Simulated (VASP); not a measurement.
# NaH (Fm-3m) in VASP: further runs

The runs below take NaH through single point, relaxation of cell and atoms, with PBE.

Everything below comes from runs of VASP 6.6.1. Logs are shortened: lines on timing, memory, paths and dates and some standing lists are left out, and cuts for length are marked.

### Step 1. The cell of the first run

It takes space group Fm-3m (No. 225, cubic). The conventional cell has a = 4.832 Å, b = 4.832 Å, c = 4.832 Å, α = 90.00°, β = 90.00°, γ = 90.00°. Na (site symmetry m-3m) has 6 H at 2.42 Å within 3.2 Å. Within 3.2 Å of H (site symmetry m-3m) lie 6 Na at 2.42 Å.

### Step 2. Single point, PBE

The input, INCAR:

```
PREC     = Accurate       # precision mode
ENCUT    = 520            # plane-wave cutoff, eV
EDIFF    = 1E-6           # SCF threshold, eV
ISMEAR   = 0              # smearing method
SIGMA    = 0.02           # smearing width, eV
LREAL    = F              # projectors in reciprocal space
LASPH    = T              # aspherical terms in the spheres
NELM     = 60             # most SCF steps
ALGO     = Normal         # electronic algorithm
ISIF     = 2              # what is computed and relaxed
LWAVE    = F              # write WAVECAR
LCHARG   = F              # write CHGCAR
GGA      = PE             # functional
NBANDS   = 11             # bands
```

The input, KPOINTS:

```
regular mesh
0
Gamma
  8 8 8
```

The input, POSCAR:

```
NaH
1.0
    0.0000000000      2.4160895472      2.4160895472
    2.4160895472      0.0000000000      2.4160895472
    2.4160895472      2.4160895472      0.0000000000
Na H
1 1
Direct
    0.0000000000      0.0000000000      0.0000000000
    0.5000000000      0.5000000000      0.5000000000
```

Potentials or basis: VASP PAW PBE potentials, release 64 (Na_pv, H).

Command:

```
cat potpaw_PBE.64/Na_pv/POTCAR potpaw_PBE.64/H/POTCAR > POTCAR
mpirun -np 1 vasp_std > vasp.out
```

OUTCAR:

```text
PREC = Accurate
   ENCUT = 520
   EDIFF = 1E-6
   ISMEAR = 0
   LREAL = F
   LASPH = T
   NELM = 60
   ISIF = 2
   GGA = PE

 ion  position               nearest neighbor table
   1  0.000  0.000  0.000-
   2  0.500  0.500  0.500-

  LATTYP: Found a face centered cubic cell.
 ALAT       =     4.8321790944

  Lattice vectors:

 A1 = (   0.0000000000,   2.4160895472,   2.4160895472)
 A2 = (   2.4160895472,   0.0000000000,   2.4160895472)
 A3 = (   2.4160895472,   2.4160895472,   0.0000000000)

Analysis of symmetry for initial positions (statically):
=====================================================================
 Subroutine PRICEL returns:
 Original cell was already a primitive cell.

 Routine SETGRP: Setting up the symmetry group for a
 face centered cubic supercell.

 Subroutine GETGRP returns: Found 48 space group operations
 (whereof 48 operations were pure point group operations)
 out of a pool of 48 trial point group operations.

The static configuration has the point symmetry O_h .

Analysis of symmetry for dynamics (positions and initial velocities):
=====================================================================
 Subroutine PRICEL returns:
 Original cell was already a primitive cell.

 Routine SETGRP: Setting up the symmetry group for a
 face centered cubic supercell.

 Subroutine GETGRP returns: Found 48 space group operations
 (whereof 48 operations were pure point group operations)
 out of a pool of 48 trial point group operations.

The dynamic configuration has the point symmetry O_h .

 Subroutine INISYM returns: Found 48 space group operations
 (whereof 48 operations are pure point group operations),
 and found     1 'primitive' translations

----------------------------------------------------------------------------------------

                                     Primitive cell

  volume of cell :      28.2078

  direct lattice vectors                    reciprocal lattice vectors
     0.000000000  2.416089547  2.416089547    -0.206945972  0.206945972  0.206945972
     2.416089547  0.000000000  2.416089547     0.206945972 -0.206945972  0.206945972
     2.416089547  2.416089547  0.000000000     0.206945972  0.206945972 -0.206945972

  length of vectors
     3.416866606  3.416866606  3.416866606     0.358440938  0.358440938  0.358440938

  position of ions in fractional coordinates (direct lattice)
     0.000000000  0.000000000  0.000000000
     0.500000000  0.500000000  0.500000000

  ion indices of the primitive-cell ions
   primitive index   ion index
                 1           1
                 2           2

----------------------------------------------------------------------------------------

 KPOINTS: regular mesh

Automatic generation of k-mesh.
 Grid dimensions read from file:
 generate k-points for:    8    8    8

 Generating k-lattice:

  Cartesian coordinates                     Fractional coordinates (reciprocal lattice)
    -0.025868247  0.025868247  0.025868247     0.125000000  0.000000000  0.000000000
     0.025868247 -0.025868247  0.025868247     0.000000000  0.125000000  0.000000000
     0.025868247  0.025868247 -0.025868247     0.000000000  0.000000000  0.125000000

  Length of vectors
     0.044805117  0.044805117  0.044805117

  Shift w.r.t. Gamma in fractional coordinates (k-lattice)
     0.000000000  0.000000000  0.000000000

 Subroutine IBZKPT returns following result:
 ===========================================

 Found     29 irreducible k-points:

 Following reciprocal coordinates:
            Coordinates               Weight
  0.000000  0.000000  0.000000      1.000000
  0.125000  0.000000  0.000000      8.000000
  0.250000  0.000000  0.000000      8.000000
  0.375000  0.000000  0.000000      8.000000
  0.500000  0.000000  0.000000      4.000000
  0.125000  0.125000  0.000000      6.000000
[... 16 lines left out ...]
  0.500000  0.250000  0.125000     48.000000
 -0.375000  0.250000  0.125000     24.000000
 [... further k-points ...]
   k-points           NKPTS =     29   k-points in BZ     NKDIM =     29   number of bands    NBANDS=     11
   number of dos      NEDOS =    301   number of ions     NIONS =      2
   total plane-waves  NPLWV =  21952
   dimension x,y,z NGX =    28 NGY =   28 NGZ =   28
   dimension x,y,z NGXF=    56 NGYF=   56 NGZF=   56
   ions per type =               1   1
   NGX,Y,Z   is equivalent  to a cutoff of  13.62, 13.62, 13.62 a.u.
   NGXF,Y,Z  is equivalent  to a cutoff of  27.25, 27.25, 27.25 a.u.
 SYSTEM =  unknown system
   PREC   = accura    normal or accurate (medium, high low for compatibility)
   ISTART =      0    job   : 0-new  1-cont  2-samecut
   ICHARG =      2    charge: 1-file 2-atom 10-const
   ISPIN  =      1    spin polarized calculation?
   LNONCOLLINEAR =      F non collinear calculations
   LSORBIT =      F    spin-orbit coupling
   LASPH  =      T    aspherical Exc in radial PAW
   ENCUT  =  520.0 eV  38.22 Ry    6.18 a.u.   6.35  6.35  6.35*2*pi/ulx,y,z
   NELM   =     60;   NELMIN=  2; NELMDL= -5     # of ELM steps
   EDIFF  = 0.1E-05   stopping-criterion for ELM
   LREAL  =      F    real-space projection
   EDIFFG = 0.1E-04   stopping-criterion for IOM
   NSW    =      0    number of steps for IOM
   IBRION =     -1    ionic relax: 0-MD 1-quasi-New 2-CG
   NFREE  =      0    steps in history (QN), initial steepest desc. (CG)
   ISIF   =      2    stress and relaxation
   ISYM   =      2    0-nonsym 1-usesym 2-fastsym
   POTIM  = 0.5000    time-step for ionic-motion
   TEBEG  =    0.0;   TEEND  =   0.0 temperature during run
   PSTRESS=    0.0 pullay stress
   NELECT =       8.0000    total number of electrons
   NUPDOWN=      -1.0000    fix difference up-down
   EMIN   =  10.00;   EMAX   =-10.00  energy-range for DOS
   EFERMI =   0.00;   METHOD = LEGACY
   ISMEAR =     0;   SIGMA  =   0.02  broadening in eV -4-tet -1-fermi 0-gaus
   EFERMI_NEDOS =   21; number of points for ismear=-14 and -15
   IALGO  =     38    algorithm
   IMIX   =      4    mixing-type and parameters
     AMIX     =   0.40;   BMIX     =  1.00
     AMIX_MAG =   1.60;   BMIX_MAG =  1.00
  volume/ion in A,a.u.               =      14.10        95.18
  Fermi-wavevector in a.u.,A,eV,Ry     =   1.075594  2.032578 15.740621  1.156903
  Thomas-Fermi vector in A             =   2.211455
   LORBIT       =      0    0 simple, 1 ext, 2 COOP (PROOUT), +10 PAW based schemes
   GGA     = PE    functional components
   LHFCALC =     F    Hartree Fock is set to
   AEXX    =    0.0000 exact exchange contribution
   IVDW    =     0    specifies the selected vdW correction
   LEPSILON=     F    determine dielectric tensor
   LRPA    =     F    only Hartree local field effects (RPA)
 non-spin polarized calculation
 Gauss-broadening in eV      SIGMA  =   0.02
  energy-cutoff  :      520.00
  volume of cell :       28.21
 maximum number of plane-waves:       775
 NGX is ok and might be reduce to    28
   NGX = 13   NGY = 13   NGZ = 13

 number of electron       7.9999999 magnetization

 Free energy of the ion-electron system (eV)
  ---------------------------------------------------
  ext. energy  EPLUGINS =         0.00000000
  ---------------------------------------------------
  free energy    TOTEN  =        -5.08761226 eV

  energy without entropy =       -5.08761226  energy(sigma->0) =       -5.08761226

 E-fermi :  -0.9594     XC(G=0):  -7.7706

 val. band max:       -1.1129766001   @ k =  -0.2500   0.5000   0.2500
 cond. band min:       2.6476675426   @ k =   0.5000   0.0000   0.0000
 fundamental gap:      3.7606441427
 Fermi energy:        -0.9593619334

 k-point     1 :       0.0000    0.0000    0.0000
  band No.  band energies     occupation
      1     -23.2150      2.00000
      2     -23.2150      2.00000
      3     -23.2150      2.00000
      4      -4.7312      2.00000
      5       9.3070      0.00000
      6      14.4908      0.00000
      7      14.4908      0.00000
      8      14.4908      0.00000
      9      15.3492      0.00000
     10      15.3492      0.00000
     11      15.3492      0.00000

 k-point     2 :       0.1250    0.0000    0.0000
  band No.  band energies     occupation
      1     -23.2289      2.00000
      2     -23.2166      2.00000
      3     -23.2166      2.00000
      4      -4.4628      2.00000
      5       8.4262      0.00000
      6      11.8791      0.00000
      7      13.6780      0.00000
      8      13.6780      0.00000
      9      16.3414      0.00000
     10      16.3414      0.00000
     11      16.4838      0.00000

 k-point     3 :       0.2500    0.0000    0.0000
  band No.  band energies     occupation
      1     -23.2622      2.00000
      2     -23.2206      2.00000
      3     -23.2206      2.00000
      4      -3.7005      2.00000
      5       6.1123      0.00000
      6      10.4135      0.00000
      7      12.8909      0.00000
      8      12.8909      0.00000
      9      16.3226      0.00000
     10      16.3226      0.00000
     11      17.6853      0.00000

 k-point     4 :       0.3750    0.0000    0.0000
  band No.  band energies     occupation
      1     -23.2950      2.00000
      2     -23.2246      2.00000
      3     -23.2246      2.00000
      4      -2.6323      2.00000
      5       3.7643      0.00000
      6       9.8332      0.00000
      7      12.4249      0.00000
      8      12.4249      0.00000
      9      15.5559      0.00000
     10      15.5559      0.00000
     11      17.9404      0.00000

 k-point     5 :       0.5000    0.0000    0.0000
  band No.  band energies     occupation
      1     -23.3085      2.00000
      2     -23.2263      2.00000
      3     -23.2263      2.00000
      4      -1.9691      2.00000
      5       2.6477      0.00000
      6       9.6700      0.00000
      7      12.2720      0.00000
      8      12.2720      0.00000
      9      15.2613      0.00000
     10      15.2613      0.00000
     11      17.7941      0.00000
[... 211 lines left out ...]
 k-point    21 :       0.5000    0.5000    0.0000
  band No.  band energies     occupation
      1     -23.2984      2.00000
      2     -23.2468      2.00000
      3     -23.2468      2.00000
      4      -1.2896      2.00000
      5       3.5250      0.00000
      6       8.9210      0.00000
      7       9.5611      0.00000
      8       9.5611      0.00000
      9      10.6557      0.00000
     10      22.6294      0.00000
     11      24.4545      0.00000

 k-point    22 :       0.3750    0.2500    0.1250
  band No.  band energies     occupation
      1     -23.2697      2.00000
      2     -23.2369      2.00000
      3     -23.2260      2.00000
      4      -3.0859      2.00000
      5       5.7519      0.00000
      6       8.1233      0.00000
      7      11.1358      0.00000
      8      13.9969      0.00000
      9      14.3124      0.00000
     10      16.8895      0.00000
     11      19.5151      0.00000

 k-point    23 :       0.5000    0.2500    0.1250
  band No.  band energies     occupation
      1     -23.2869      2.00000
      2     -23.2465      2.00000
      3     -23.2310      2.00000
      4      -2.1431      2.00000
      5       4.2775      0.00000
      6       6.9672      0.00000
      7      10.2621      0.00000
      8      13.8739      0.00000
      9      15.1764      0.00000
     10      17.1752      0.00000
     11      19.3165      0.00000

 k-point    24 :      -0.3750    0.2500    0.1250
  band No.  band energies     occupation
      1     -23.2943      2.00000
      2     -23.2495      2.00000
      3     -23.2338      2.00000
      4      -1.5958      2.00000
      5       3.4317      0.00000
      6       6.7072      0.00000
      7       9.9052      0.00000
      8      13.8099      0.00000
      9      15.0372      0.00000
     10      18.2576      0.00000
     11      20.3590      0.00000

 [... further k-points ...]

------------------------ aborting loop because EDIFF is reached ----------------------------------------

  FORCE on cell =-STRESS in cart. coord.  units (eV):
  Direction    XX          YY          ZZ          XY          YZ          ZX
  --------------------------------------------------------------------------------------
  -------------------------------------------------------------------------------------
  Total       -0.0054050     -0.0054050     -0.0054050      0.0000000      0.0000000      0.0000000
  in kB       -0.3069966     -0.3069966     -0.3069966      0.0000000      0.0000000      0.0000000
  external PRESSURE =      -0.3069966 kB  Pullay stress =       0.0000000 kB

 VOLUME and BASIS-vectors are now :
 -----------------------------------------------------------------------------
  energy-cutoff  :      520.00
  volume of cell :       28.21
      direct lattice vectors                 reciprocal lattice vectors
     0.000000000  2.416089547  2.416089547    -0.206945972  0.206945972  0.206945972
     2.416089547  0.000000000  2.416089547     0.206945972 -0.206945972  0.206945972
     2.416089547  2.416089547  0.000000000     0.206945972  0.206945972 -0.206945972

 POSITION                                       TOTAL-FORCE (eV/Angst)
 -----------------------------------------------------------------------------------
      0.00000      0.00000      0.00000         0.000000      0.000000      0.000000
      2.41609      2.41609      2.41609         0.000000     -0.000000     -0.000000
 -----------------------------------------------------------------------------------
    total drift:                               -0.000000     -0.000000     -0.000000

  FREE ENERGIE OF THE ION-ELECTRON SYSTEM (eV)
  ---------------------------------------------------
  free  energy   TOTEN  =        -5.0876122622 eV

  energy  without entropy=       -5.0876122622  energy(sigma->0) =       -5.08761226
```

Run time: 15 s. Hardware: 1 thread of Intel Xeon 8259CL, shared host; peak memory 0.15 GiB.

What came out:

- Free energy: -5.0876 eV
- Pressure: 0.0 GPa
- Band gap on the k mesh: 3.76 eV (least direct gap 4.62 eV)

### Step 3. Relaxation of cell and atoms, PBE

This run uses another cell than the first one, of 14.53 Å³/atom.

The input, INCAR:

```
SYSTEM = NaH
  PREC = Accurate
  ENCUT = 600
  EDIFF = 1E-7
  ISMEAR = 0
  SIGMA = 0.02
  LREAL = .FALSE.
  LASPH = .TRUE.
  NELM = 60
  ALGO = Normal
  ISIF = 3
  LWAVE = .FALSE.
  LCHARG = .FALSE.
  GGA = PE
  IBRION = 2
  NSW = 100
  EDIFFG = -0.005
```

The input, KPOINTS:

```
Automatic mesh
0
G
  8 8 8
  0 0 0
```

The input, POSCAR:

```
NaH
1.0
    0.0000000000      2.4400000000      2.4400000000
    2.4400000000      0.0000000000      2.4400000000
    2.4400000000      2.4400000000      0.0000000000
Na H
1 1
Direct
    0.0000000000      0.0000000000      0.0000000000
    0.5000000000      0.5000000000      0.5000000000
```

Potentials or basis: VASP PAW PBE potentials, release 64 (Na_pv, H).

Command:

```
cat potpaw_PBE.64/Na_pv/POTCAR potpaw_PBE.64/H/POTCAR > POTCAR
mpirun -np 1 vasp_std > vasp.out
```

Wall time 34 s (1 thread of Intel Xeon 8259CL, shared host); peak memory 0.15 GiB.

The run converged. Its results:

```yaml
Free_energy: -5.0881 eV
Relaxed_volume: 14.11 Å³/atom
Relaxed_cell: a = 3.417 Å, b = 3.417 Å, c = 3.417 Å, α = 60.00°, β = 60.00°, γ = 60.00°
Space_group_after_relaxing_to_0.1_Å: Fm-3m (No. 225)
Energy_gained_by_relaxing: 0.9 meV/atom
Ionic_steps: 4
Pressure_after_relaxing: 0.0 GPa
Band_gap_on_the_k_mesh: 3.76 eV (least direct gap 4.62 eV)
```

The path:
| step | energy change (eV) | largest force (eV/Å) | pressure (GPa) | volume (Å³) |
| --- | --- | --- | --- | --- |
| 1 | 0.0000 | 0.0000 | -0.65 | 29.05 |
| 2 | -0.0009 | 0.0000 | -0.46 | 28.81 |
| 3 | -0.0017 | 0.0000 | -0.08 | 28.32 |
| 4 | -0.0017 | 0.0000 | 0.00 | 28.22 |

Final structure:
```xyz
2
Lattice="0.0000 2.4164 2.4164 2.4164 0.0000 2.4164 2.4164 2.4164 0.0000" Properties=species:S:1:pos:R:3 pbc="T T T"
Na    4.8328    4.8328    4.8328
H     2.4164    2.4164    2.4164
```

Levels at points of the mesh, in eV from the valence-band top:
```csv
k point,band 1,band 2,band 3,band 4,band 5,band 6,band 7,band 8
"(0.00, 0.00, 0.00)",-22.10,-22.10,-22.10,-3.62,10.42,15.60,15.60,15.60
"(0.50, 0.00, 0.00)",-22.20,-22.11,-22.11,-0.86,3.76,10.78,13.38,13.38
"(0.50, 0.50, 0.00)",-22.19,-22.13,-22.13,-0.18,4.64,10.03,10.67,10.67
```

A k mesh can miss the band edges.

(Part 1 of 2 ends here.)
